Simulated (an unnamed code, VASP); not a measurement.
# Si3Ge5O16 (amorphous 38SiO2-62GeO2 (mol %)): VASP beside the unnamed code

Wanted: the spread between two codes on one cell, functional and k mesh. Of the first pair: The structure shown is the start of the unnamed-code relaxation below; VASP solves that cell, so the two are compared at the walk's first step.

Main program and level: unnamed code; plane waves, with VASP 6.6.1 beside it; PBE.

## Step 1: Set-up

The cell holds 96 atoms: 12 Si, 20 Ge and 64 O. Cell: a = 11.438 Å, b = 11.438 Å, c = 11.438 Å, α = 90.0°, β = 90.0°, γ = 90.0°. As first built, before any earlier steps moved the atoms or strained the cell (in the runner's words): 96 atoms (12 Si, 20 Ge, 64 O) placed at random at 3.12 g/cm^3, melted at 5000 K for 10 ps at fixed volume with the Morse and Coulomb pair potential with partial charges (Pedone, Malavasi, Menziani, Cormack and Segre, J. Phys. Chem. B 110, 11780 (2006)). Quenched from 5000 K to 300 K at 50 K/ps and fixed volume, held 5 ps, then minimised at fixed cell.

## Step 2: unnamed code: relaxation, PBE

The unnamed code runs on its default PAW (the set named soft_2) files.

The two programs are compared at the cell with which this relaxation starts, whose forces are those of its first step.

Input file input.yaml:

```yaml
crystal:
  lattice:
    - [11.4375, 0.0, 0.0]
    - [0.0, 11.4375, 0.0]
    - [0.0, 0.0, 11.4375]
  atoms:
    - { symbol: Si, position: [0.55984, 0.67213, 0.88759] }
    - { symbol: Si, position: [0.86074, 0.33715, 0.73616] }
    - { symbol: Si, position: [0.66045, 0.47064, 0.05804] }
    - { symbol: Si, position: [0.19597, 0.56131, 0.67844] }
    - { symbol: Si, position: [0.5931, 0.32453, 0.63333] }
    - { symbol: Si, position: [0.35128, 0.34792, 0.78152] }
    - { symbol: Si, position: [0.09795, 0.19083, 0.31782] }
    - { symbol: Si, position: [0.67703, 0.00901, 0.98833] }
    - { symbol: Si, position: [0.96384, 0.57043, 0.83315] }
    - { symbol: Si, position: [0.79861, 0.25243, 0.97892] }
    - { symbol: Si, position: [0.47605, 0.30421, 0.18313] }
    - { symbol: Si, position: [0.1244, 0.24322, 0.67276] }
    - { symbol: Ge, position: [0.09885, 0.8113, 0.15062] }
    - { symbol: Ge, position: [0.28498, 0.41795, 0.03881] }
    - { symbol: Ge, position: [0.42897, 0.05096, 0.05183] }
    - { symbol: Ge, position: [0.18877, 0.9357, 0.39578] }
    - { symbol: Ge, position: [0.36086, 0.70053, 0.07318] }
    - { symbol: Ge, position: [0.15119, 0.99926, 0.9462] }
    - { symbol: Ge, position: [0.66543, 0.71554, 0.38135] }
    - { symbol: Ge, position: [0.05956, 0.24112, 0.04724] }
    - { symbol: Ge, position: [0.202, 0.98729, 0.6688] }
    - { symbol: Ge, position: [0.81075, 0.81431, 0.83952] }
    - { symbol: Ge, position: [0.4843, 0.51397, 0.45157] }
    - { symbol: Ge, position: [0.21179, 0.40303, 0.45498] }
    - { symbol: Ge, position: [0.40978, 0.70318, 0.65557] }
    - { symbol: Ge, position: [0.84688, 0.06291, 0.35116] }
    - { symbol: Ge, position: [0.47575, 0.98443, 0.58556] }
    - { symbol: Ge, position: [0.44318, 0.85735, 0.28115] }
    - { symbol: Ge, position: [0.89855, 0.61982, 0.0907] }
    - { symbol: Ge, position: [0.7559, 0.8978, 0.57558] }
[... 60 atom lines left out ...]
    - { symbol: O, position: [0.10307, 0.18205, 0.17831] }
    - { symbol: O, position: [0.30875, 0.56414, 0.04446] }
    - { symbol: O, position: [0.32169, 0.87386, 0.36472] }
    - { symbol: O, position: [0.35046, 0.36195, 0.16191] }
    - { symbol: O, position: [0.72809, 0.13728, 0.01146] }
    - { symbol: O, position: [0.91294, 0.2684, 0.05868] }
kpoints:
  mp_grid: { grid: [1, 1, 1] }
hamiltonian:
  xc: pbe
scf:
  occupations: { method: fermi_dirac, width: 0.025 }
output:
  forces: true
relax:
  f_tol: 0.04
  max_steps: 250
  cell: {}
```

Command:

```
$ dft run input.yaml --threads 4 --pin off --max-ram 8192MiB --backend cpu --events-out ev --progress --plain --runs-dir out
```

Numbers of over 12 decimals in the logs are rounded to 6 here.

Log:

```text
Engine: dft, x86_64-unknown-linux-gnu
Pseudopotentials: kind: paw
Pseudopotential: Si, paw, valence charge 4, recommended cutoff 420 eV (normal), Si.paw
Pseudopotential: Ge, paw, valence charge 14, recommended cutoff 420 eV (normal), Ge.paw
Pseudopotential: O, paw, valence charge 6, recommended cutoff 420 eV (normal), O.paw
Functional definition: PBE
  parameter kappa = 0.804
  parameter beta = 0.066725
  exchange = pbe_x(kappa = kappa, mu = beta*pi^2/3)
  correlation = pbe_c(beta = beta)
Crystal: 96 atoms, lattice volume = 1496.213 Å³
Basis set: ecut = 420 eV, 29279 PW (Γ), exchange–correlation on 160×160×160 points (8 copies of the dense FFT grid, shifted against one another)
Bands: 452, of which v1, the nominal top of the filled ones, is band 356 counted from 1 (355 counted from 0)
Symmetry: 1 space group operations
Space group: P1 (ITA 1), of the structure as read, at distance tolerance 1.1e-4 Å
k-points: 1
Non-local potential: Si, projectors of the file, l = 0: 2, l = 1: 2, l = 2: 2
Non-local potential: Ge, projectors of the file, l = 0: 2, l = 1: 2, l = 2: 3, l = 3: 1
Non-local potential: O, projectors of the file, l = 0: 2, l = 1: 2, l = 2: 1
PAW form: soft (Blöchl's): semilocal exchange-correlation on the pseudo side does not see the compensation charge
PAW one-centre angular grid: Si, 110 points (default); XC on 64 Gauss nodes
PAW one-centre angular grid: Ge, 590 points (default); XC on 64 Gauss nodes
PAW one-centre angular grid: O, 110 points (default); XC on 64 Gauss nodes
Initial density: superposition of atomic densities (neutral atoms: chi_scale 0, normalization atom), corrected by the library's trained network
Initial wavefunctions: pseudopotential atomic-orbital guess
Functional: x = pbe(κ = 0.804, μ = 0.219515), c = pbe(β = 0.066725)
SCF iter   1: F=—  HF=-129865.454467 eV  |F-HF|=—  |Δ(HF+E_count)|=         —  Δρ=2.55e-3  dr2=1.11e-1  ethr=1.77e-3  ⟨swp⟩=5.0  Hψ=1717  notcnv=0  defer=77
preconditioner: auto → Resta (q_TF=auto, 2.411 Å⁻¹)  ε∞=2.6  [insulator: Δε(μ)=2.637 eV  Ē_g=19.956 eV  σ=0.025 eV  W_gap=1.00  n_scr=364 (ndim 8)  ℏωp=25.6 eV  f_vac=0.278  D(μ)=0.00/eV (n_scr^D=0)  ε∞_Penn≈2.6  vacuum switching on, ρ_ref=2.9e-2 e/Å³]
SCF iter   2: F=—  HF=-129865.466869 eV  |F-HF|=—  |Δ(HF+E_count)|=   1.24e-2  Δρ=1.34e-3  dr2=1.85e-2  ethr=1.56e-5  ⟨swp⟩=2.0  Hψ=707  notcnv=0  defer=88
SCF iter   3: F=—  HF=-129865.469290 eV  |F-HF|=—  |Δ(HF+E_count)|=   2.42e-3  Δρ=5.55e-4  dr2=3.74e-3  ethr=2.59e-6  ⟨swp⟩=2.0  Hψ=627  notcnv=0  defer=88
SCF iter   4: F=—  HF=-129865.469715 eV  |F-HF|=—  |Δ(HF+E_count)|=   4.25e-4  Δρ=1.58e-4  dr2=2.78e-4  ethr=5.25e-7  ⟨swp⟩=2.0  Hψ=584  notcnv=0  defer=88
SCF iter   5: F=—  HF=-129865.469895 eV  |F-HF|=—  |Δ(HF+E_count)|=   1.79e-4  Δρ=8.47e-5  dr2=8.03e-5  ethr=3.91e-8  ⟨swp⟩=2.0  Hψ=619  notcnv=0  defer=88
SCF iter   6: F=—  HF=-129865.469525 eV  |F-HF|=—  |Δ(HF+E_count)|=   3.70e-4  Δρ=1.82e-5  dr2=3.76e-6  ethr=1.13e-8  ⟨swp⟩=2.0  Hψ=677  notcnv=0  defer=88
SCF iter   7: F=—  HF=-129865.469525 eV  |F-HF|=—  |Δ(HF+E_count)|=   8.88e-7  Δρ=7.92e-6  dr2=6.04e-7  ethr=5.28e-10  ⟨swp⟩=2.0  Hψ=576  notcnv=0  defer=88
SCF iter   8: F=—  HF=-129865.469526 eV  |F-HF|=—  |Δ(HF+E_count)|=   3.93e-7  Δρ=4.10e-6  dr2=1.98e-7  ethr=1.40e-11  ⟨swp⟩=5.0  Hψ=1370  notcnv=0
SCF iter   9: F=-129865.469526 eV  HF=-129865.469526 eV  |F-HF|=2.10e-9  |Δ(HF+E_count)|=   3.20e-9  Δρ=8.17e-7  dr2=7.59e-9  ethr=1.40e-11  ⟨swp⟩=4.0  Hψ=1343  notcnv=0
SCF 1 converged in 9 iterations: F = -129865.469526 eV  dr2 = 7.59e-9
  greatest PAW one-centre occupation: 0.999 electrons in one spin orbital (limit 2), on the Ge atom at site 26 (counted from 0), in its partial waves of l = 2
relax step   1: F+E_penalty+E_count = -129865.46952578 eV  Δ(F+E_penalty+E_count) = +0.000e0 eV  max|allowed force component| = 2.572e0 eV/Å  Δτ_max = 0.0000 Å  P = +6.310 GPa  Ω = 1496.213 Å³  (9 SCF iters, dr2 threshold 1.00e-7 eV, accepted)
Crystal: 96 atoms, lattice volume = 1519.835 Å³
Basis set: ecut = 420 eV, 29701 PW (Γ), exchange–correlation on 160×160×160 points (8 copies of the dense FFT grid, shifted against one another)
Initial density: handed on by an earlier stage of this run
Initial wavefunctions: those handed on with the density
iter 1 solved again at ethr=2.24e-4 eV; its pass at ethr=3.10e-3 eV (dr2=1.60e0 eV) is discarded
SCF iter   1: F=—  HF=-129870.108956 eV  |F-HF|=—  |Δ(HF+E_count)|=         —  Δρ=1.65e-2  dr2=1.61e0  ethr=2.24e-4  ⟨swp⟩=8.0  Hψ=2082  notcnv=0
preconditioner: auto → Resta (q_TF=auto, 2.404 Å⁻¹)  ε∞=2.6  [insulator: Δε(μ)=2.786 eV  Ē_g=19.829 eV  σ=0.025 eV  W_gap=1.00  n_scr=356 (ndim 8)  ℏωp=25.4 eV  f_vac=0.283  D(μ)=0.00/eV (n_scr^D=0)  ε∞_Penn≈2.6  vacuum switching on, ρ_ref=2.9e-2 e/Å³]
[...]
atom  93  O     -0.00368501     0.00153895     0.00025376
  atom  94  O      0.00232002    -0.00123846     0.00101380
  atom  95  O     -0.00142091    -0.00455167     0.00007040
  atom  96  O     -0.00226060    -0.00241458    -0.00035842
  max |Σ_I F_I| component: 1.54e-5 eV/Å
--- Stress (GPa, compression-positive) ---
       -0.016687      -0.017934       0.015024
       -0.017934       0.018721      -0.005452
        0.015023      -0.005452       0.003150
  P = ⅓ Tr σ = 0.0017 GPa (0.017 kbar)
--- Relaxed structure (11 steps of the walk, 11 accepted, 2 SCFs on fresh bases) ---
  F+E_penalty+E_count = -129874.18691924 eV   max|allowed force component| = 1.126e-2 eV/Å   (the final SCF, on the basis selected at the relaxed cell)
  cell:  # Å, volume = 1463.4568 Å³
    - [10.952417, -0.285594, 0.232237]
    - [-0.285594, 11.591343, -0.026241]
    - [0.232237, -0.026241, 11.539899]
  atoms:
    - { symbol: Si, position: [0.550469, 0.652773, 0.885538] }
    - { symbol: Si, position: [0.860989, 0.337541, 0.743290] }
    - { symbol: Si, position: [0.667512, 0.465842, 0.055040] }
    - { symbol: Si, position: [0.196824, 0.560522, 0.664068] }
    - { symbol: Si, position: [0.593165, 0.331624, 0.629634] }
    - { symbol: Si, position: [0.345615, 0.367505, 0.780644] }
    - { symbol: Si, position: [0.103307, 0.187052, 0.322252] }
    - { symbol: Si, position: [0.684460, -0.00679148, 0.985210] }
    - { symbol: Si, position: [0.953471, 0.577941, 0.826759] }
    - { symbol: Si, position: [0.802814, 0.245562, 0.981849] }
    - { symbol: Si, position: [0.476935, 0.292664, 0.173360] }
    - { symbol: Si, position: [0.126404, 0.248740, 0.678700] }
    - { symbol: Ge, position: [0.104979, 0.812213, 0.162922] }
    - { symbol: Ge, position: [0.280963, 0.410341, 0.046251] }
    - { symbol: Ge, position: [0.437982, 0.050046, 0.049941] }
    - { symbol: Ge, position: [0.189516, 0.940351, 0.399795] }
    - { symbol: Ge, position: [0.356390, 0.682767, 0.090598] }
    - { symbol: Ge, position: [0.151442, 0.995068, 0.949520] }
    - { symbol: Ge, position: [0.652082, 0.727584, 0.376754] }
    - { symbol: Ge, position: [0.059579, 0.224142, 0.057459] }
    - { symbol: Ge, position: [0.195539, 0.997548, 0.674388] }
    - { symbol: Ge, position: [0.797578, 0.814739, 0.819666] }
    - { symbol: Ge, position: [0.499313, 0.519750, 0.463080] }
    - { symbol: Ge, position: [0.222784, 0.394265, 0.462828] }
    - { symbol: Ge, position: [0.421416, 0.700740, 0.657520] }
    - { symbol: Ge, position: [0.841191, 0.060119, 0.346296] }
    - { symbol: Ge, position: [0.474486, 0.984349, 0.590658] }
    - { symbol: Ge, position: [0.439032, 0.858762, 0.269440] }
    - { symbol: Ge, position: [0.902013, 0.633625, 0.083363] }
    - { symbol: Ge, position: [0.742706, 0.901166, 0.565957] }
    - { symbol: Ge, position: [0.788913, 0.856057, 0.168205] }
    - { symbol: Ge, position: [0.560406, 0.157387, 0.403685] }
    - { symbol: O, position: [0.845796, 0.770745, 0.049302] }
    - { symbol: O, position: [0.143686, 0.324109, 0.349331] }
    - { symbol: O, position: [0.542126, -0.0050887, 0.943671] }
    - { symbol: O, position: [0.080501, 0.559919, 0.753790] }
    - { symbol: O, position: [0.958797, 0.167131, 0.364761] }
    - { symbol: O, position: [0.573552, 0.855701, 0.349867] }
    - { symbol: O, position: [0.260399, 0.690560, 0.675720] }
    - { symbol: O, position: [0.093713, 0.110649, 0.676326] }
    - { symbol: O, position: [0.427006, 0.987262, 0.190255] }
    - { symbol: O, position: [0.190564, 0.092951, 0.380953] }
    - { symbol: O, position: [0.903303, 0.705767, 0.808892] }
    - { symbol: O, position: [0.491728, 0.245045, 0.304320] }
    - { symbol: O, position: [0.460464, 0.036590, 0.444244] }
    - { symbol: O, position: [0.777563, 0.747258, 0.275134] }
    - { symbol: O, position: [0.352489, 0.051468, 0.667131] }
    - { symbol: O, position: [0.717233, 0.355479, 0.984947] }
    - { symbol: O, position: [0.663272, 0.914798, 0.104342] }
    - { symbol: O, position: [0.370601, 0.407328, 0.914881] }
    - { symbol: O, position: [0.021317, 0.676159, 0.177773] }
    - { symbol: O, position: [0.731666, 0.317421, 0.676132] }
    - { symbol: O, position: [0.163543, 0.927035, 0.810725] }
    - { symbol: O, position: [0.793236, 0.945578, 0.899729] }
    - { symbol: O, position: [0.160550, 0.518446, 0.531666] }
    - { symbol: O, position: [0.652812, 0.756367, 0.863008] }
[...]
- { symbol: O, position: [0.872568, 0.981760, 0.216011] }
    - { symbol: O, position: [0.444338, 0.651149, 0.514616] }
    - { symbol: O, position: [0.117566, 0.165102, 0.182272] }
    - { symbol: O, position: [0.270182, 0.552441, 0.100589] }
    - { symbol: O, position: [0.316314, 0.853101, 0.373769] }
    - { symbol: O, position: [0.337120, 0.333294, 0.161446] }
    - { symbol: O, position: [0.729881, 0.124931, 0.013668] }
    - { symbol: O, position: [0.907548, 0.263765, 0.078035] }
```

It took 3 min on 4 threads of AMD EPYC 7B13 (Zen 3), shared host; peak memory 2.2 GiB.

The column dr2 measures how far the density is from self-consistency, as an energy; F and HF (Harris–Foulkes) agree once it is small.

## Step 3: VASP: single point, PBE, start cell, pair 1

The same cell, functional, mesh and smearing now go to VASP, with its own data sets.

Lines of VASP's logs that name or quote its potential files are left out.

Input file INCAR:

```
SYSTEM = Si3Ge5O16
PREC = Accurate
ENCUT = 520
EDIFF = 1E-06
NELM = 120
ISMEAR = -1
SIGMA = 0.025
LREAL = Auto
ALGO = Normal
GGA = PE
NBANDS = 424
LORBIT = 11
LWAVE = .FALSE.
LCHARG = .FALSE.
ISIF = 2
LASPH = .TRUE.
GGA_COMPAT = .FALSE.
EFERMI = MIDGAP
NCORE = 2
```

Input file POSCAR:

```
Si3Ge5O16
1.0
   11.4375000000      0.0000000000      0.0000000000
    0.0000000000     11.4375000000      0.0000000000
    0.0000000000      0.0000000000     11.4375000000
Si Ge O
12 20 64
Direct
    0.5598426230      0.6721311475      0.8875890710
    0.8607387978      0.3371540984      0.7361573770
    0.6604502732      0.4706360656      0.0580371585
    0.1959693989      0.5613114754      0.6784437158
    0.5931016393      0.3245289617      0.6333289617
    0.3512830601      0.3479169399      0.7815169399
    0.0979497268      0.1908284153      0.3178229508
    0.6770273224      0.0090142077      0.9883278689
    0.9638382514      0.5704306011      0.8331540984
    0.7986098361      0.2524327869      0.9789202186
    0.4760480874      0.3042098361      0.1831256831
    0.1243978142      0.2432174863      0.6727606557
    0.0988502732      0.8112961749      0.1506185792
    0.2849836066      0.4179497268      0.0388109290
    0.4289661202      0.0509639344      0.0518295082
    0.1887737705      0.9357027322      0.3957770492
    0.3608568306      0.7005289617      0.0731803279
    0.1511868852      0.9992568306      0.9462032787
    0.6654338798      0.7155409836      0.3813508197
    0.0595584699      0.2411191257      0.0472393443
    0.2020021858      0.9872874317      0.6688000000
    0.8107540984      0.8143125683      0.8395191257
    0.4843016393      0.5139672131      0.4515672131
    0.2117857923      0.4030338798      0.4549770492
    0.4097836066      0.7031781421      0.6555715847
    0.8468808743      0.0629071038      0.3511606557
    0.4757508197      0.9844284153      0.5855562842
    0.4431825137      0.8573464481      0.2811540984
    0.8985530055      0.6198207650      0.0907016393
    0.7558994536      0.8978010929      0.5755803279
[... 60 atom lines left out ...]
    0.1030732240      0.1820502732      0.1783081967
    0.3087475410      0.5641442623      0.0444590164
    0.3216874317      0.8738622951      0.3647213115
    0.3504612022      0.3619497268      0.1619060109
    0.7280874317      0.1372765027      0.0114622951
    0.9129442623      0.2683978142      0.0586841530
```

Input file KPOINTS:

```
Automatic mesh
0
Gamma
1 1 1
0 0 0
```

Potentials, in the order of the species: Si, Ge_d and O (PBE family, release 64).

Command:

```
$ mpirun -np 8 vasp_gam
```

Log:

```text
[banner, memory and clock lines left out]
running    8 mpi-ranks, on    1 nodes
[...]
LDA part: xc-table for (Slater+PW92), standard interpolation
 POSCAR, INCAR and KPOINTS ok, starting setup
[...]
entering main loop
       N       E                     dE             d eps       ncg     rms          rms(c)
DAV:   1     0.227083382071E+05    0.22708E+05   -0.24328E+05  1128   0.379E+03
DAV:   2     0.441710005217E+04   -0.18291E+05   -0.17372E+05   936   0.111E+03
DAV:   3    -0.165530501024E+03   -0.45826E+04   -0.43380E+04   936   0.371E+02
DAV:   4    -0.732702099168E+03   -0.56717E+03   -0.55693E+03   984   0.152E+02
[...]
DAV:  18    -0.652759381674E+03    0.77228E-06   -0.38085E-05  1200   0.267E-02    0.900E-03
DAV:  19    -0.652759381800E+03   -0.12531E-06   -0.10249E-05   992   0.174E-02    0.446E-03
DAV:  20    -0.652759382194E+03   -0.39417E-06   -0.24241E-06   664   0.132E-02
   1 F= -.65275938E+03 E0= -.65275938E+03  d E =0.000000E+00
```

Hardware: 8 MPI ranks of AMD EPYC 9R45 (Zen 5), shared host.

OUTCAR, selected parts (step 3):

```text
  FREE ENERGIE OF THE ION-ELECTRON SYSTEM (eV)
  ---------------------------------------------------
  free  energy   TOTEN  =      -652.7593821937 eV

  energy  without entropy=     -652.7593821937  energy(sigma->0) =     -652.75938219
```

The run ends at a pressure of 5.97 GPa, with forces up to 3.1 eV/Å.

## Step 4: Comparison

Known differences besides the potentials themselves: the cutoff is 420 eV in the unnamed code and 520 eV in VASP (PREC = Accurate, projectors in real space). Total energies have different zeros and are not compared.

Forces on 10 of the 96 atoms, those with the largest forces and the largest differences (eV/Å; atoms numbered as in POSCAR):

| atom | unnamed code x, y, z | VASP x, y, z |
| --- | --- | --- |
| Si4 | 1.800, -2.572, -0.203 | 1.767, -2.574, -0.182 |
| Si6 | -1.942, 0.995, -1.298 | -1.898, 0.974, -1.302 |
| Si12 | 1.313, 2.228, 0.233 | 1.274, 2.230, 0.238 |
| Ge22 | -1.825, -1.077, 0.644 | -1.823, -1.069, 0.598 |
| Ge30 | -1.741, 0.167, -1.402 | -1.672, 0.173, -1.345 |
| O39 | -1.323, 1.861, 0.483 | -1.228, 1.907, 0.474 |
| O44 | -0.525, 1.012, 0.498 | -0.474, 0.928, 0.573 |
| O72 | 0.920, 0.606, 0.129 | 0.862, 0.671, 0.043 |
| O75 | -1.164, -1.867, 0.457 | -1.137, -1.814, 0.441 |
| O91 | 0.531, -0.543, 0.315 | 0.500, -0.502, 0.210 |

The forces differ by 35 meV/Å r.m.s., which is 4.2 % of the r.m.s. force of 0.840 eV/Å (both taken over all components).

## Step 5: unnamed code: relaxation, PBE

This run makes the geometry at which the two programs are then compared. The cell compared in this pair holds 1463.46 Å³, against 1496.21 Å³ for the pair before.

The structure compared here is the end of the unnamed-code relaxation.

This is the run of step 2 again, met here at its other cell.

[end of part 1 of 2]

[Lines on the potential files, build, host, timing and source positions are cut from VASP's logs without a mark.]

[Logs are printed without paths, hosts, clocks, repeated set-up lines and the standing remarks that a program may print on its own settings, such as how far it seeks lower states.]

[Hosts, paths, dates, database ids (printed as entryN), source tags and the programs' standing remarks are cut or masked in the printed files.]

[VASP runs that did not converge can be left out without a line of their own.]
